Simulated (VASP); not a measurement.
# Ti2O3 (Tistarite) with r2SCAN: from relaxation to properties, part 3 of 6

Aim: relax Ti2O3 (Tistarite), then compute properties on the relaxed cell. Left out of this account: 1 further run (core levels: core levels are not valid at this level). The start is a cell from a database of measured crystal structures.

VASP 6.6.1; r2SCAN, no spin polarisation; plane waves and PAW (Ti_sv, O).

Still holding for the runs below: This run has no spin polarisation, although Ti can carry a moment.

So far. Step 2 (Relaxing cell and atoms (r2SCAN)): It ends with a largest force of 0.009 eV/Å and a pressure of -0.06 GPa. The volume lies -0.6 % from that of the database's start, which holds the thermal and zero-point expansion of its experiment. Step 3 (Single point with fields (r2SCAN)): In this run the pressure is -0.08 GPa, small enough to go on.

The database entry behind the starting cell differs from later determinations by our own check (about 0.2 % off), so it need not match the best structure at ambient conditions.

### 4. Band structure (r2SCAN)

Levels along the symmetry lines show where the bands peak and cross; KPOINTS_OPT computes them in the converged potential.

INCAR

```
SYSTEM = Ti2O3
PREC = Accurate
ENCUT = 520
EDIFF = 1E-06
NELM = 100
ISMEAR = 0
SIGMA = 0.05
LREAL = .FALSE.
ALGO = Normal
METAGGA = R2SCAN
LASPH = .TRUE.
NBANDS = 66
LORBIT = 11
LWAVE = .FALSE.
LCHARG = .FALSE.
KPAR = 8
```

POSCAR

```
Ti2O3
1.0
    2.5539796978      1.4745408660      4.5930292787
   -2.5539796978      1.4745408660      4.5930292787
    0.0000000000     -2.9490817321      4.5930292787
Ti O
4 6
Direct
    0.3442398145      0.3442398145      0.3442398145
    0.1557601855      0.1557601855      0.1557601855
    0.6557601855      0.6557601855      0.6557601855
    0.8442398145      0.8442398145      0.8442398145
    0.5645639169      0.9354360831      0.2500000000
    0.2500000000      0.5645639169      0.9354360831
    0.9354360831      0.2500000000      0.5645639169
    0.4354360831      0.0645639169      0.7500000000
    0.7500000000      0.4354360831      0.0645639169
    0.0645639169      0.7500000000      0.4354360831
```

KPOINTS

```
Automatic mesh
0
Gamma
5 5 5
0 0 0
```

KPOINTS_OPT

```
Line mode
12
Line-mode
Reciprocal
  0.00000000   0.00000000   0.00000000 GAMMA
  0.50000000   0.00000000   0.00000000 L

  0.50000000   0.00000000   0.00000000 L
  0.50000000   0.23537730  -0.23537730 B1

  0.76462270   0.50000000   0.23537730 B
  0.50000000   0.50000000   0.50000000 Z

  0.50000000   0.50000000   0.50000000 Z
  0.00000000   0.00000000   0.00000000 GAMMA

  0.00000000   0.00000000   0.00000000 GAMMA
  0.36768865   0.00000000  -0.36768865 X

  0.63231135   0.36768865   0.00000000 Q
  0.50000000   0.50000000   0.00000000 F

  0.50000000   0.50000000   0.00000000 F
  0.63231135   0.63231135   0.23537730 P1

  0.63231135   0.63231135   0.23537730 P1
  0.50000000   0.50000000   0.50000000 Z

  0.50000000   0.00000000   0.00000000 L
  0.76462270   0.36768865   0.36768865 P
```

The projector-augmented-wave data sets are Ti_sv and O (PBE family, release 64).

On the command line:

```console
> mpirun -np 8 vasp_std
```

What it wrote:

```text
[banner, memory and clock lines left out]
running    8 mpi-ranks, on    1 nodes
 distrk:  each k-point on    1 cores,    8 groups
 distr:  one band on    1 cores,    1 groups

 POSCAR found type information on POSCAR TiO
 POSCAR found :  2 types and      10 ions
 [... a notice as in an earlier step ...]

 [... a notice as in an earlier step ...]

 LDA part: xc-table for (None), standard interpolation
 POSCAR, INCAR and KPOINTS ok, starting setup
 FFT: planning ... GRIDC
 FFT: planning ... GRID_SOFT
 FFT: planning ... GRID
 WAVECAR not read
 entering main loop
       N       E                     dE             d eps       ncg     rms          rms(c)
DAV:   1     0.127720747530E+04    0.12772E+04   -0.40011E+04  2556   0.160E+03
DAV:   2     0.613163074643E+02   -0.12159E+04   -0.11163E+04  2516   0.511E+02
DAV:   3    -0.145615596981E+03   -0.20693E+03   -0.19877E+03  3034   0.204E+02
DAV:   4    -0.164477242253E+03   -0.18862E+02   -0.18678E+02  3886   0.587E+01
DAV:   5    -0.165379509171E+03   -0.90227E+00   -0.90074E+00  3424   0.105E+01    0.365E+01
DAV:   6    -0.118098607732E+03    0.47281E+02   -0.54654E+01  3194   0.676E+01    0.770E+00
DAV:   7    -0.119276384579E+03   -0.11778E+01   -0.68689E+00  2806   0.116E+01    0.808E+00
DAV:   8    -0.119321635642E+03   -0.45251E-01   -0.28229E-01  3536   0.243E+00    0.513E+00
DAV:   9    -0.119397340546E+03   -0.75705E-01   -0.26847E-01  2796   0.303E+00    0.133E+00
DAV:  10    -0.119390736917E+03    0.66036E-02   -0.47649E-02  3252   0.123E+00    0.381E-01
DAV:  11    -0.119391836285E+03   -0.10994E-02   -0.42419E-03  3318   0.321E-01    0.178E-01
DAV:  12    -0.119391992969E+03   -0.15668E-03   -0.10357E-03  4020   0.219E-01    0.109E-01
DAV:  13    -0.119392022773E+03   -0.29805E-04   -0.19031E-04  3160   0.107E-01    0.414E-02
DAV:  14    -0.119392034260E+03   -0.11487E-04   -0.17503E-05  3268   0.302E-02    0.208E-02
DAV:  15    -0.119392036931E+03   -0.26710E-05   -0.76550E-06  2896   0.213E-02    0.515E-03
DAV:  16    -0.119392037906E+03   -0.97472E-06   -0.51443E-07  1510   0.484E-03
   1 F= -.11939204E+03 E0= -.11939053E+03  d E =-.302128E-02
 Start KPOINTS_OPT (optional k-point list driver)
k-point batch [1-19\108]
       N       E                     dE             ncg
DAV:   1     0.458703463399E+04   -0.22575E+05     2580
DAV:   2    -0.169397582073E+05   -0.21527E+05     2532
DAV:   3    -0.205020311976E+05   -0.35623E+04     3004
DAV:   4    -0.208716874982E+05   -0.36966E+03     3518
DAV:   5    -0.208878954011E+05   -0.16208E+02     3414
DAV:   6    -0.208882402162E+05   -0.34482E+00     3336
DAV:   7    -0.208882484857E+05   -0.82695E-02     3424
DAV:   8    -0.208882485717E+05   -0.86036E-04     3310
DAV:   9    -0.208882485735E+05   -0.18134E-05     2168
DAV:  10    -0.208882485736E+05   -0.75379E-07     1762
[...]
k-point batch [96-108\108]
       N       E                     dE             ncg
DAV:   1     0.144296870512E+05   -0.24773E+05     1756
DAV:   2    -0.416765322196E+03   -0.14846E+05     1748
DAV:   3    -0.284103010330E+04   -0.24243E+04     2016
DAV:   4    -0.308937694891E+04   -0.24835E+03     2456
DAV:   5    -0.310036770521E+04   -0.10991E+02     2318
DAV:   6    -0.310057329682E+04   -0.20559E+00     2328
DAV:   7    -0.310057790146E+04   -0.46046E-02     2296
DAV:   8    -0.310057794832E+04   -0.46860E-04     2296
DAV:   9    -0.310057794937E+04   -0.10537E-05     1416
DAV:  10    -0.310057794941E+04   -0.41700E-07     1240
```

Run time: 3.6 min. Hardware: 8 MPI ranks of Intel Xeon 6975P-C (Granite Rapids), shared host; peak memory 3.4 GiB; 26 min of CPU time.

OUTCAR, selected parts (step 4):

```text
 Found     19 irreducible k-points:

   k-points           NKPTS =     19   k-points in BZ     NKDIM =     19   number of bands    NBANDS=     66

   NELECT =      84.0000    total number of electrons

 E-fermi :   8.9956

 k-point     1 :       0.0000    0.0000    0.0000
  band No.  band energies     occupation
    ...
     39       4.4263      2.00000
     40       4.5872      2.00000
     41       7.8797      2.00000
     42       8.8891      1.99741
     43       8.8891      1.99741
     44       9.1807      0.00000
     45       9.3984      0.00000
     46       9.3984      0.00000
     47       9.4983      0.00000
     48       9.4983      0.00000
    ...

 k-point     2 :       0.2000    0.0000    0.0000
  band No.  band energies     occupation
    ...
     38       3.8951      2.00000
     39       4.2190      2.00000
     40       4.4214      2.00000
     41       7.9950      2.00000
     42       8.5770      2.00000
     43       9.0486      0.13353
     44       9.2635      0.00000
     45       9.5227      0.00000
     46       9.5555      0.00000
     47       9.6062      0.00000
    ...

  Total       -0.0776150     -0.0776150      0.0081325     -0.0000000     -0.0000000     -0.0000000
  in kB       -1.1982068     -1.1982068      0.1255484     -0.0000000     -0.0000000     -0.0000000
  external PRESSURE =      -0.7569550 kB  Pullay stress =       0.0000000 kB

 POSITION                                       TOTAL-FORCE (eV/Angst)
 -----------------------------------------------------------------------------------
      0.00000     -0.00000      4.74331         0.000000      0.000000     -0.000739
      0.00000     -0.00000      2.14623         0.000000     -0.000000      0.000739
      0.00000     -0.00000      9.03578         0.000000     -0.000000      0.000739
      0.00000     -0.00000     11.63285         0.000000      0.000000     -0.000739
     -0.94720      1.47454      8.03780         0.007233     -0.000000     -0.000000
     -0.80339     -1.55757      8.03780        -0.003617      0.006264     -0.000000
      1.75059      0.08303      8.03780        -0.003617     -0.006264     -0.000000
      0.94720     -1.47454      5.74129        -0.007233      0.000000      0.000000
      0.80339      1.55757      5.74129         0.003617     -0.006264     -0.000000
     -1.75059     -0.08303      5.74129         0.003617      0.006264     -0.000000
 -----------------------------------------------------------------------------------
    total drift:                                0.000000     -0.000000      0.000000

  FREE ENERGIE OF THE ION-ELECTRON SYSTEM (eV)
  ---------------------------------------------------
  free  energy   TOTEN  =      -119.3920379060 eV

  energy  without entropy=     -119.3890166275  energy(sigma->0) =     -119.39052727

 total charge
# of ion       s       p       d       tot
------------------------------------------
    1        2.177   6.212   1.852  10.242
    2        2.177   6.212   1.852  10.242
    3        2.177   6.212   1.852  10.242
    4        2.177   6.212   1.852  10.242
    5        1.567   3.542   0.000   5.108
    6        1.567   3.542   0.000   5.108
    7        1.567   3.542   0.000   5.108
    8        1.567   3.542   0.000   5.108
    9        1.567   3.542   0.000   5.108
   10        1.567   3.542   0.000   5.108
--------------------------------------------------
tot         18.107  46.099   7.410  71.616

[... 8 parts as in an earlier step ...]

[... 5 further parts left out ...]
```

This step gave:

```
SCF cycles : 16
bands      : 66
pressure   : -0.07570 GPa
```

Electronic bands along the path, in eV, zero at the Fermi level; # counts the bands kept:

| point | #17 | #18 | #19 | #20 | #21 | #22 | #23 | #24 |
| --- | --- | --- | --- | --- | --- | --- | --- | --- |
| Γ | -4.57 | -4.41 | -1.12 | -0.11 | -0.11 | 0.19 | 0.40 | 0.40 |
| 0.55 of the way | -4.92 | -4.64 | -0.94 | -0.55 | 0.15 | 0.27 | 0.58 | 0.59 |
| L | -4.71 | -4.71 | -0.79 | -0.79 | 0.32 | 0.32 | 0.63 | 0.63 |
| 0.45 of the way | -4.77 | -4.77 | -0.94 | -0.94 | 0.29 | 0.29 | 0.73 | 0.73 |
| B1 | -4.89 | -4.89 | -0.84 | -0.84 | 0.14 | 0.14 | 0.68 | 0.68 |
| jump to B | -4.89 | -4.89 | -0.84 | -0.84 | 0.14 | 0.14 | 0.68 | 0.68 |
| 0.45 of the way | -5.01 | -5.01 | -0.33 | -0.33 | 0.23 | 0.23 | 0.58 | 0.58 |
| Z | -5.24 | -5.24 | 0.18 | 0.18 | 0.49 | 0.49 | 0.49 | 0.49 |
| 0.45 of the way | -4.73 | -4.73 | -0.52 | 0.16 | 0.16 | 0.24 | 0.38 | 0.38 |
| Γ | -4.57 | -4.41 | -1.12 | -0.11 | -0.11 | 0.19 | 0.40 | 0.40 |
| 0.45 of the way | -4.89 | -4.63 | -1.01 | -0.62 | 0.09 | 0.33 | 0.57 | 0.62 |
| X | -5.13 | -4.65 | -1.01 | -0.87 | 0.07 | 0.23 | 0.71 | 0.82 |
| jump to Q | -5.13 | -4.65 | -1.01 | -0.87 | 0.07 | 0.23 | 0.71 | 0.82 |
| 0.55 of the way | -5.20 | -4.67 | -0.92 | -0.83 | -0.01 | 0.12 | 0.66 | 0.83 |
| F | -5.19 | -4.68 | -0.92 | -0.76 | -0.04 | 0.10 | 0.65 | 0.84 |
| 0.45 of the way | -5.20 | -4.71 | -0.89 | -0.71 | 0.01 | 0.09 | 0.66 | 0.80 |
| P1 | -5.24 | -4.76 | -0.78 | -0.57 | 0.06 | 0.16 | 0.65 | 0.69 |
| 0.55 of the way | -5.21 | -4.97 | -0.20 | -0.09 | 0.28 | 0.32 | 0.54 | 0.61 |
| Z | -5.24 | -5.24 | 0.18 | 0.18 | 0.49 | 0.49 | 0.49 | 0.49 |
| jump to L | -4.71 | -4.71 | -0.79 | -0.79 | 0.32 | 0.32 | 0.63 | 0.63 |
| 0.55 of the way | -4.91 | -4.78 | -0.86 | -0.64 | 0.14 | 0.47 | 0.50 | 0.64 |
| P | -5.24 | -4.76 | -0.78 | -0.57 | 0.06 | 0.16 | 0.65 | 0.69 |

Of the projections kept (Ti, O), the largest for each band there; the rest of the weight can lie on other orbitals:

| point | #17 | #18 | #19 | #20 | #21 | #22 | #23 | #24 |
| --- | --- | --- | --- | --- | --- | --- | --- | --- |
| Γ | O 0.95 | O 0.96 | Ti 0.96 | Ti 0.99 | Ti 0.99 | Ti 0.92 | Ti 0.94 | Ti 0.94 |
| L | O 0.93 | O 0.93 | Ti 0.94 | Ti 0.94 | Ti 0.86 | Ti 0.86 | Ti 0.89 | Ti 0.89 |
| B1 | O 0.91 | O 0.91 | Ti 0.92 | Ti 0.92 | Ti 0.91 | Ti 0.91 | Ti 0.93 | Ti 0.93 |
| B | O 0.91 | O 0.91 | Ti 0.92 | Ti 0.92 | Ti 0.91 | Ti 0.91 | Ti 0.93 | Ti 0.93 |
| Z | O 0.86 | O 0.86 | Ti 0.86 | Ti 0.86 | Ti 0.94 | Ti 0.94 | Ti 0.94 | Ti 0.94 |
| Γ | O 0.95 | O 0.96 | Ti 0.96 | Ti 0.99 | Ti 0.99 | Ti 0.92 | Ti 0.94 | Ti 0.94 |

There is no gap at this level.

Of the bands kept, 3 cross the Fermi level on this path.

### 5. Total and projected DOS (r2SCAN)

A density of states needs more k-points than a total energy; ISMEAR = -5 takes tetrahedra, and LORBIT projects the states on the PAW spheres. The mesh is finer than in the run before.

Changes to INCAR since step 4:

```diff
@@ -5,3 +5,3 @@
 NELM = 100
-ISMEAR = 0
+ISMEAR = -5
 SIGMA = 0.05
@@ -16 +16,2 @@
 KPAR = 8
+NEDOS = 2001
```

POSCAR is that of step 4.

KPOINTS

```
Automatic mesh
0
Gamma
8 8 8
0 0 0
```

On the command line:

```console
> mpirun -np 8 vasp_std
```

What it wrote:

```text
[... set-up lines as in an earlier step ...]
 entering main loop
       N       E                     dE             d eps       ncg     rms          rms(c)
DAV:   1     0.127624440484E+04    0.12762E+04   -0.40056E+04  8796   0.160E+03
DAV:   2     0.600781350846E+02   -0.12162E+04   -0.11176E+04  8668   0.514E+02
DAV:   3    -0.145756789253E+03   -0.20583E+03   -0.19799E+03 10284   0.204E+02
DAV:   4    -0.164418562007E+03   -0.18662E+02   -0.18479E+02 13182   0.584E+01
DAV:   5    -0.165386556461E+03   -0.96799E+00   -0.96634E+00 11918   0.106E+01    0.365E+01
DAV:   6    -0.118090966101E+03    0.47296E+02   -0.54643E+01 10792   0.676E+01    0.767E+00
DAV:   7    -0.119275280056E+03   -0.11843E+01   -0.69297E+00  9602   0.116E+01    0.809E+00
DAV:   8    -0.119318773294E+03   -0.43493E-01   -0.27828E-01 12176   0.239E+00    0.525E+00
DAV:   9    -0.119396254964E+03   -0.77482E-01   -0.28133E-01  9608   0.309E+00    0.134E+00
DAV:  10    -0.119389301184E+03    0.69538E-02   -0.47457E-02 11244   0.122E+00    0.382E-01
DAV:  11    -0.119390381605E+03   -0.10804E-02   -0.40985E-03 11232   0.324E-01    0.175E-01
DAV:  12    -0.119390562887E+03   -0.18128E-03   -0.10271E-03 13700   0.219E-01    0.109E-01
DAV:  13    -0.119390574579E+03   -0.11692E-04   -0.19613E-04 10580   0.111E-01    0.406E-02
DAV:  14    -0.119390588676E+03   -0.14097E-04   -0.19243E-05 11348   0.310E-02    0.188E-02
DAV:  15    -0.119390590555E+03   -0.18784E-05   -0.62310E-06  9720   0.185E-02    0.501E-03
DAV:  16    -0.119390591522E+03   -0.96762E-06   -0.43382E-07  5188   0.459E-03
   1 F= -.11939059E+03 E0= -.11939059E+03  d E =0.000000E+00
 -----------------------------------------------------------------------------
|                                                                             |
|           W    W    AA    RRRRR   N    N  II  N    N   GGGG   !!!           |
|           W    W   A  A   R    R  NN   N  II  NN   N  G    G  !!!           |
|           W    W  A    A  R    R  N N  N  II  N N  N  G       !!!           |
|           W WW W  AAAAAA  RRRRR   N  N N  II  N  N N  G  GGG   !            |
|           WW  WW  A    A  R   R   N   NN  II  N   NN  G    G                |
|           W    W  A    A  R    R  N    N  II  N    N   GGGG   !!!           |
|                                                                             |
|     Tetrahedron method does not include variations of the Fermi             |
|     occupations, so forces and stress will be inaccurate. We suggest        |
|     using a different smearing scheme ISMEAR = 1 or 2 for metals in         |
|     relaxations.                                                            |
|                                                                             |
 -----------------------------------------------------------------------------
```

Run time: 3 min. Hardware: 8 MPI ranks; peak memory 4.1 GiB; 21 min of CPU time.

Parts of OUTCAR (step 5):

```text
   k-points           NKPTS =     65   k-points in BZ     NKDIM =     65   number of bands    NBANDS=     66

   NELECT =      84.0000    total number of electrons

 E-fermi :   8.9893

 k-point     1 :       0.0000    0.0000    0.0000
  band No.  band energies     occupation
    ...
     39       4.4262      2.00000
     40       4.5872      2.00000
     41       7.8793      2.00000
     42       8.8900      2.00000
     43       8.8900      2.00000
     44       9.1803      0.00000
     45       9.4002      0.00000
     46       9.4002      0.00000
     47       9.4995      0.00000
     48       9.4995      0.00000
    ...

  Total       -0.0490327     -0.0490327     -0.0384557      0.0000000      0.0000000      0.0000000
  in kB       -0.7569578     -0.7569578     -0.5936724      0.0000000      0.0000000      0.0000000
  external PRESSURE =      -0.7025294 kB  Pullay stress =       0.0000000 kB

 POSITION                                       TOTAL-FORCE (eV/Angst)
 -----------------------------------------------------------------------------------
      0.00000     -0.00000      4.74331         0.000000     -0.000000      0.004939
      0.00000     -0.00000      2.14623         0.000000      0.000000     -0.004939
      0.00000     -0.00000      9.03578         0.000000      0.000000     -0.004939
      0.00000     -0.00000     11.63285         0.000000     -0.000000      0.004939
     -0.94720      1.47454      8.03780        -0.002892      0.000000      0.000000
     -0.80339     -1.55757      8.03780         0.001446     -0.002505      0.000000
      1.75059      0.08303      8.03780         0.001446      0.002505      0.000000
      0.94720     -1.47454      5.74129         0.002892      0.000000      0.000000
      0.80339      1.55757      5.74129        -0.001446      0.002505      0.000000
     -1.75059     -0.08303      5.74129        -0.001446     -0.002505      0.000000
 -----------------------------------------------------------------------------------
    total drift:                                0.000000     -0.000000      0.000000

  FREE ENERGIE OF THE ION-ELECTRON SYSTEM (eV)
  ---------------------------------------------------
  free  energy   TOTEN  =      -119.3905915221 eV

  energy  without entropy=     -119.3905915221  energy(sigma->0) =     -119.39059152

[... 7 parts as in an earlier step ...]

[... 9 further parts left out ...]
```

With tetrahedra the forces and stress of a metal are not exact derivatives of the energy.

Numbers from this step:

| Item | Value |
| --- | --- |
| irreducible k-points | 65 |
| free energy (TOTEN) | -119.3906 eV |
| Fermi energy | 8.989 eV |
| pressure | -0.07025 GPa |
| DOS at the Fermi level | 1.549 states/eV/cell |

The density of states has structure finer than the step of the table below, so its rows give means over 0.5 eV, whole bins alone (the curve runs from -12.0 to 1.23 eV). Peaks (eV: height): total -6.78: 14.8, -5.42: 15.9, 0.67: 16.4, 1.15: 25.7; Ti d -0.77: 6.61, 0.19: 11.2, 0.67: 13.7, 1.15: 21.8; O p -6.78: 8.39, -5.74: 7.06, -5.42: 10.4, -4.70: 8.24; Ti p -7.74: 0.545, -6.78: 0.462, -5.58: 0.407, -5.42: 0.620; Ti s -8.30: 0.755, -7.82: 0.322.

States under -12.0 eV and over 1.2 eV are left out. The density of states by energy, zero at the Fermi level; means over each step; values in states/eV/cell:

| energy (eV) | total | Ti d | O p | Ti p | Ti s | O s |
| --- | --- | --- | --- | --- | --- | --- |
| -9.5 | 0 | 0 | 0 | 0 | 0 | 0 |
| -9.0 | 0.0218 | 0.00187 | 0.0105 | 7.1e-5 | 0.00210 | 1.8e-5 |
| -8.5 | 5.80 | 0.671 | 2.83 | 0.109 | 0.374 | 0.0156 |
| -8.0 | 9.28 | 1.16 | 4.65 | 0.302 | 0.333 | 0.0304 |
| -7.5 | 9.02 | 1.39 | 4.74 | 0.280 | 0.151 | 0.0238 |
| -7.0 | 11.5 | 2.00 | 6.43 | 0.331 | 0.0971 | 0.0257 |
| -6.5 | 8.17 | 1.06 | 4.78 | 0.296 | 0.0881 | 0.0241 |
| -6.0 | 6.61 | 0.589 | 4.08 | 0.203 | 0.0722 | 0.0235 |
| -5.5 | 10.2 | 0.639 | 6.64 | 0.363 | 0.0516 | 0.0232 |
| -5.0 | 8.67 | 0.417 | 5.91 | 0.203 | 0.0237 | 0.0150 |
| -4.5 | 2.62 | 0.101 | 1.85 | 0.0374 | 0.0159 | 0.00234 |
| -4.0 | 0 | 0 | 0 | 0 | 0 | 0 |
| -3.5 | 0 | 0 | 0 | 0 | 0 | 0 |
| -3.0 | 0 | 0 | 0 | 0 | 0 | 0 |
| -2.5 | 0 | 0 | 0 | 0 | 0 | 0 |
| -2.0 | 0 | 0 | 0 | 0 | 0 | 0 |
| -1.5 | 0 | 0 | 0 | 0 | 0 | 0 |
| -1.0 | 4.22 | 3.25 | 0.247 | 0.0121 | 0.0109 | 0.00606 |
| -0.5 | 3.24 | 2.50 | 0.226 | 0.00917 | 0.00994 | 0.00639 |
| 0.0 | 5.10 | 4.02 | 0.369 | 0.0185 | 0.0253 | 0.00850 |
| 0.5 | 11.4 | 9.29 | 0.725 | 0.0511 | 0.0313 | 0.0270 |

The finer mesh and the other smearing move the Fermi level by -0.01 eV from the 5×5×5 run, a small shift, which tests the Fermi level alone. Of the states within 0.3 eV of the Fermi level, the largest shares in the PAW spheres are Ti d 79 % and O p 7 %. The rest lies in smaller channels or between the spheres.

(Continued in part 4 of 6.)

[Lines on the potential files, build, host, timing and source positions are cut from VASP's logs without a mark.]

[Logs are printed without paths, hosts, clocks, repeated set-up lines and the standing remarks that a program may print on its own settings, such as how far it seeks lower states.]

[Hosts, paths, dates, database ids (printed as entryN), source tags and the programs' standing remarks are cut or masked in the printed files.]

[A measured line is paired with the nearest computed mode of its activity, which favours agreement.]

[In band tables of VASP the shares of atoms and orbitals are scaled to a sum of 1 inside the atoms' spheres.]
